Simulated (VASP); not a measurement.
# Which magnetic order does KCeS2 take?, part 2 of 3

Wanted: the lowest of several collinear orders of KCeS2. The start is a computed cell from the Materials Project.

VASP 6.6.1, plane waves and PAW; the level of theory is named at each step.

So far. Step 2 (Magnetic order, 4 atoms): The largest moment at the end is 0.99 μB, and the moments of the cell sum to 1.00 μB.

## 3. Magnetic order, 8 atoms

This step: PBE, DFT+U (Ce f 6 eV), spin-polarised, from moments of both signs; plane waves and PAW (K_sv, Ce, S) (VASP 6.6.1).

System of this step: KCeS2. Symmetry: R-3m, No. 166, trigonal system. Conventional cell: a = 4.236 Å, b = 4.236 Å, c = 21.975 Å, α = 90.00°, β = 90.00°, γ = 120.00°. Nearest to K lie 6 S at 3.25 Å. Ce has 6 S at 2.88 Å nearest. Nearest to S lie 3 Ce at 2.88 Å and 3 K at 3.25 Å. Farther neighbours and most contacts between anions are not listed.

INCAR

```
SYSTEM = KCeS2
PREC = Accurate
ENCUT = 350
EDIFF = 1E-06
NELM = 150
ISMEAR = -1
SIGMA = 0.02
LREAL = .FALSE.
ALGO = Normal
GGA = PE
NBANDS = 44
ISPIN = 2
MAGMOM = 0 0 1 -1 0 0 0 0
LDAU = .TRUE.
LDAUTYPE = 2
LDAUL = -1 3 -1
LDAUU = 0 6 0
LDAUJ = 0 0 0
LDAUPRINT = 1
LASPH = .TRUE.
LMAXMIX = 6
AMIX = 0.2
BMIX = 1E-04
AMIX_MAG = 0.8
BMIX_MAG = 1E-04
LORBIT = 11
LWAVE = .FALSE.
LCHARG = .TRUE.
KPAR = 4
```

POSCAR

```
KCeS2
1.0
    2.1179186841      1.2227809224      7.3250765712
   -2.1179186841      1.2227809224      7.3250765712
    0.0000000000     -4.8911236896     14.6501531424
K Ce S
2 2 4
Direct
    0.5000000000      0.5000000000      0.2500000000
    0.5000000000      0.5000000000      0.7500000000
    0.0000000000      0.0000000000      0.0000000000
    0.0000000000      0.0000000000      0.5000000000
    0.2638819200      0.2638819200      0.1319409600
    0.2638819200      0.2638819200      0.6319409600
    0.7361180800      0.7361180800      0.3680590400
    0.7361180800      0.7361180800      0.8680590400
```

KPOINTS

```
Automatic mesh
0
Gamma
6 6 3
0 0 0
```

Potentials, in the order of the species: K_sv, Ce and S (PBE family, release 64).

Command:

```bash
mpirun -np 4 vasp_std
```

What it wrote:

```text
[banner, memory and clock lines left out]
running    4 mpi-ranks, on    1 nodes
[...]
LDA part: xc-table for (Slater+PW92), standard interpolation
|                                                                             |
|           W    W    AA    RRRRR   N    N  II  N    N   GGGG   !!!           |
|           W    W   A  A   R    R  NN   N  II  NN   N  G    G  !!!           |
|           W    W  A    A  R    R  N N  N  II  N N  N  G       !!!           |
|           W WW W  AAAAAA  RRRRR   N  N N  II  N  N N  G  GGG   !            |
|           WW  WW  A    A  R   R   N   NN  II  N   NN  G    G                |
|           W    W  A    A  R    R  N    N  II  N    N   GGGG   !!!           |
|                                                                             |
|     Your reciprocal lattice and k-lattice belong to different lattice       |
|     classes:                                                                |
|                                                                             |
|        The reciprocal lattice is base-centered monoclinic,                  |
|        whereas your k-lattice is rhombohedral (trigonal).                   |
|                                                                             |
|     Results are often still useful ...                                      |
|                                                                             |

 POSCAR, INCAR and KPOINTS ok, starting setup
[...]
entering main loop
       N       E                     dE             d eps       ncg     rms          rms(c)
DAV:   1     0.697267566202E+03    0.69727E+03   -0.20605E+04  5984   0.111E+03
DAV:   2     0.109486374876E+03   -0.58778E+03   -0.54593E+03  7144   0.305E+02
DAV:   3    -0.296643822839E+02   -0.13915E+03   -0.13504E+03  7832   0.144E+02
DAV:   4    -0.429317455712E+02   -0.13267E+02   -0.12933E+02  9408   0.457E+01
[...]
DAV:  76    -0.431979290020E+02   -0.11231E-03   -0.28363E-04  9560   0.105E-01    0.744E-02
DAV:  77    -0.431976502361E+02    0.27877E-03   -0.13920E-03  9576   0.225E-01    0.820E-02
DAV:  78    -0.431977980665E+02   -0.14783E-03   -0.47631E-04  9656   0.144E-01    0.757E-02
 hard stop encountered!  aborting job ...
|                                                                             |
|           W    W    AA    RRRRR   N    N  II  N    N   GGGG   !!!           |
|           W    W   A  A   R    R  NN   N  II  NN   N  G    G  !!!           |
|           W    W  A    A  R    R  N N  N  II  N N  N  G       !!!           |
|           W WW W  AAAAAA  RRRRR   N  N N  II  N  N N  G  GGG   !            |
|           WW  WW  A    A  R   R   N   NN  II  N   NN  G    G                |
|           W    W  A    A  R    R  N    N  II  N    N   GGGG   !!!           |
|                                                                             |
|     The electronic self-consistency was not achieved in the given           |
|     number of steps (NELM). The forces and other quantities evaluated       |
|     might not be reliable so examine the results carefully. If you find     |
|     spurious results, we suggest increasing NELM, if you were close to      |
|     convergence or switching to a different ALGO or adjusting the           |
|     density mixing parameters otherwise.                                    |
|                                                                             |

 soft stop encountered!  aborting job ...
   1 F= -.43197798E+02 E0= -.43197798E+02  d E =-.134826E-11  mag=     0.0000
 deleting file STOPCAR
```

Elapsed: 25 min, on 4 MPI ranks of Intel Xeon Platinum 8488C (Sapphire Rapids), shared host; peak memory 3.7 GiB.

The run was stopped at its time limit, and its numbers are not used.

## 4. Spin-orbit coupling

This step: PBE, DFT+U (Ce f 6 eV), spin-orbit coupling, spin-polarised from a ferromagnetic start; plane waves and PAW (K_sv, Ce, S) (VASP 6.6.1).

System of this step: KCeS2. The structure is trigonal, space group R-3m (No. 166). Conventional cell: a = 4.236 Å, b = 4.236 Å, c = 21.975 Å, α = 90.00°, β = 90.00°, γ = 120.00°. K has 6 S at 3.25 Å nearest. Nearest to Ce lie 6 S at 2.88 Å. Nearest to S lie 3 Ce at 2.88 Å and 3 K at 3.25 Å. Farther neighbours and most contacts between anions are not listed.

SAXIS turns the moments; symmetry is off, so that every direction uses the same k-points.

INCAR

```
SYSTEM = KCeS2
PREC = Accurate
ENCUT = 350
EDIFF = 1E-07
NELM = 150
ISMEAR = -1
SIGMA = 0.02
LREAL = .FALSE.
ALGO = Normal
GGA = PE
LNONCOLLINEAR = .TRUE.
MAGMOM = 0 0 -0 0 0 0.99 0 0 -0.009 0 0 -0.009
NBANDS = 44
GGA_COMPAT = .FALSE.
LASPH = .TRUE.
LSORBIT = .TRUE.
LORBMOM = .TRUE.
ISYM = -1
LDAU = .TRUE.
LDAUTYPE = 2
LDAUL = -1 3 -1
LDAUU = 0 6 0
LDAUJ = 0 0 0
LDAUPRINT = 1
LMAXMIX = 6
AMIX = 0.2
BMIX = 1E-04
AMIX_MAG = 0.8
BMIX_MAG = 1E-04
LORBIT = 11
LWAVE = .FALSE.
LCHARG = .FALSE.
KPAR = 4
SAXIS = 0 0 1
ISIF = 0
```

POSCAR

```
KCeS2
1.0
    2.1179186841      1.2227809224      7.3250765712
   -2.1179186841      1.2227809224      7.3250765712
    0.0000000000     -2.4455618448      7.3250765712
K Ce S
1 1 2
Direct
    0.5000000000      0.5000000000      0.5000000000
    0.0000000000      0.0000000000      0.0000000000
    0.2638819200      0.2638819200      0.2638819200
    0.7361180800      0.7361180800      0.7361180800
```

KPOINTS

```
Automatic mesh
0
Gamma
4 4 4
0 0 0
```

Command:

```bash
mpirun -np 4 vasp_ncl
```

What it wrote:

```text
[... set-up lines as in an earlier step ...]
 entering main loop
       N       E                     dE             d eps       ncg     rms          rms(c)
DAV:   1     0.349086245821E+03    0.34909E+03   -0.10323E+04  5632   0.111E+03
DAV:   2     0.539542524966E+02   -0.29513E+03   -0.27357E+03  6832   0.305E+02
DAV:   3    -0.154290684579E+02   -0.69383E+02   -0.67394E+02  7380   0.144E+02
DAV:   4    -0.218633550181E+02   -0.64343E+01   -0.63193E+01  8780   0.457E+01
DAV:   5    -0.223009826167E+02   -0.43763E+00   -0.43343E+00  9616   0.139E+01    0.116E+01
DAV:   6    -0.200948221548E+02    0.22062E+01   -0.85607E+00  7968   0.150E+01    0.753E+00
DAV:   7    -0.204224085647E+02   -0.32759E+00   -0.25560E+00  9636   0.853E+00    0.693E+00
DAV:   8    -0.212378700539E+02   -0.81546E+00   -0.37472E+00  8936   0.821E+00    0.544E+00
DAV:   9    -0.216828184098E+02   -0.44495E+00   -0.12839E+00  9784   0.720E+00    0.365E+00
DAV:  10    -0.217706948263E+02   -0.87876E-01   -0.92043E-01  9840   0.762E+00    0.188E+00
DAV:  11    -0.219948462286E+02   -0.22415E+00   -0.13551E-01  9640   0.460E+00    0.112E+00
DAV:  12    -0.220222024434E+02   -0.27356E-01   -0.73616E-02  9752   0.223E+00    0.642E-01
DAV:  13    -0.220392507980E+02   -0.17048E-01   -0.60907E-02  9960   0.201E+00    0.404E-01
DAV:  14    -0.220568298885E+02   -0.17579E-01   -0.43428E-02 10160   0.170E+00    0.330E-01
DAV:  15    -0.220724333990E+02   -0.15604E-01   -0.21645E-02 10424   0.119E+00    0.311E-01
DAV:  16    -0.220843519489E+02   -0.11919E-01   -0.11503E-02  9912   0.915E-01    0.297E-01
DAV:  17    -0.221149986158E+02   -0.30647E-01   -0.88299E-02  9696   0.272E+00    0.263E-01
DAV:  18    -0.221359754424E+02   -0.20977E-01   -0.84230E-02  9936   0.216E+00    0.230E-01
DAV:  19    -0.221496391490E+02   -0.13664E-01   -0.52388E-02  9584   0.161E+00    0.199E-01
DAV:  20    -0.221650823455E+02   -0.15443E-01   -0.86450E-02  9672   0.226E+00    0.150E-01
DAV:  21    -0.221758070693E+02   -0.10725E-01   -0.66653E-02  9624   0.155E+00    0.155E-01
DAV:  22    -0.221783924826E+02   -0.25854E-02   -0.52987E-03  9520   0.433E-01    0.152E-01
DAV:  23    -0.221788617703E+02   -0.46929E-03   -0.54969E-04  9976   0.154E-01    0.152E-01
DAV:  24    -0.221821625366E+02   -0.33008E-02   -0.52997E-03  9592   0.466E-01    0.142E-01
DAV:  25    -0.221923178418E+02   -0.10155E-01   -0.64081E-02  9216   0.158E+00    0.127E-01
DAV:  26    -0.222031405694E+02   -0.10823E-01   -0.94141E-02  9400   0.188E+00    0.118E-01
DAV:  27    -0.222091805711E+02   -0.60400E-02   -0.36940E-02 10296   0.107E+00    0.136E-01
DAV:  28    -0.222158524451E+02   -0.66719E-02   -0.41952E-02  9376   0.127E+00    0.988E-02
DAV:  29    -0.222239114194E+02   -0.80590E-02   -0.95811E-02  9592   0.179E+00    0.101E-01
DAV:  30    -0.222299659852E+02   -0.60546E-02   -0.88453E-02  9968   0.168E+00    0.948E-02
[...]
DAV:  60    -0.222496212931E+02   -0.15954E-05   -0.76409E-06  6528   0.141E-02    0.619E-04
DAV:  61    -0.222496227496E+02   -0.14565E-05   -0.71366E-06  6576   0.142E-02    0.646E-04
DAV:  62    -0.222496238168E+02   -0.10672E-05   -0.53313E-06  6216   0.122E-02    0.624E-04
DAV:  63    -0.222496250413E+02   -0.12245E-05   -0.12590E-05  6200   0.184E-02    0.531E-04
DAV:  64    -0.222496252525E+02   -0.21125E-06   -0.97659E-07  5144   0.544E-03    0.493E-04
DAV:  65    -0.222496255787E+02   -0.32614E-06   -0.70417E-07  5352   0.525E-03    0.481E-04
DAV:  66    -0.222496262266E+02   -0.64794E-06   -0.58849E-06  6000   0.132E-02    0.534E-04
DAV:  67    -0.222496267579E+02   -0.53132E-06   -0.72078E-06  6408   0.144E-02    0.473E-04
DAV:  68    -0.222496270672E+02   -0.30930E-06   -0.33380E-06  6384   0.102E-02    0.465E-04
DAV:  69    -0.222496272051E+02   -0.13786E-06   -0.42139E-07  5152   0.418E-03    0.430E-04
DAV:  70    -0.222496273335E+02   -0.12841E-06   -0.54025E-07  5096   0.516E-03    0.476E-04
DAV:  71    -0.222496274149E+02   -0.81337E-07   -0.27581E-07  4976   0.341E-03
   1 F= -.22249627E+02 E0= -.22249627E+02  d E =-.188992E-11  mag=    -0.0453    -0.0534     0.9558
```

Run time: 20 min. Hardware: 4 MPI ranks; peak memory 4.2 GiB; 79 min of CPU time.

[end of part 2 of 3]

[Lines on the potential files, build, host, timing and source positions are cut from VASP's logs without a mark.]

[Logs are printed without paths, hosts, clocks, repeated set-up lines and the standing remarks that a program may print on its own settings, such as how far it seeks lower states.]

[Hosts, paths, dates, database ids (printed as entryN), source tags and the programs' standing remarks are cut or masked in the printed files.]

[Runs that stopped without an error message from VASP are left out.]

[In band tables of VASP the shares of atoms and orbitals are scaled to a sum of 1 inside the atoms' spheres.]
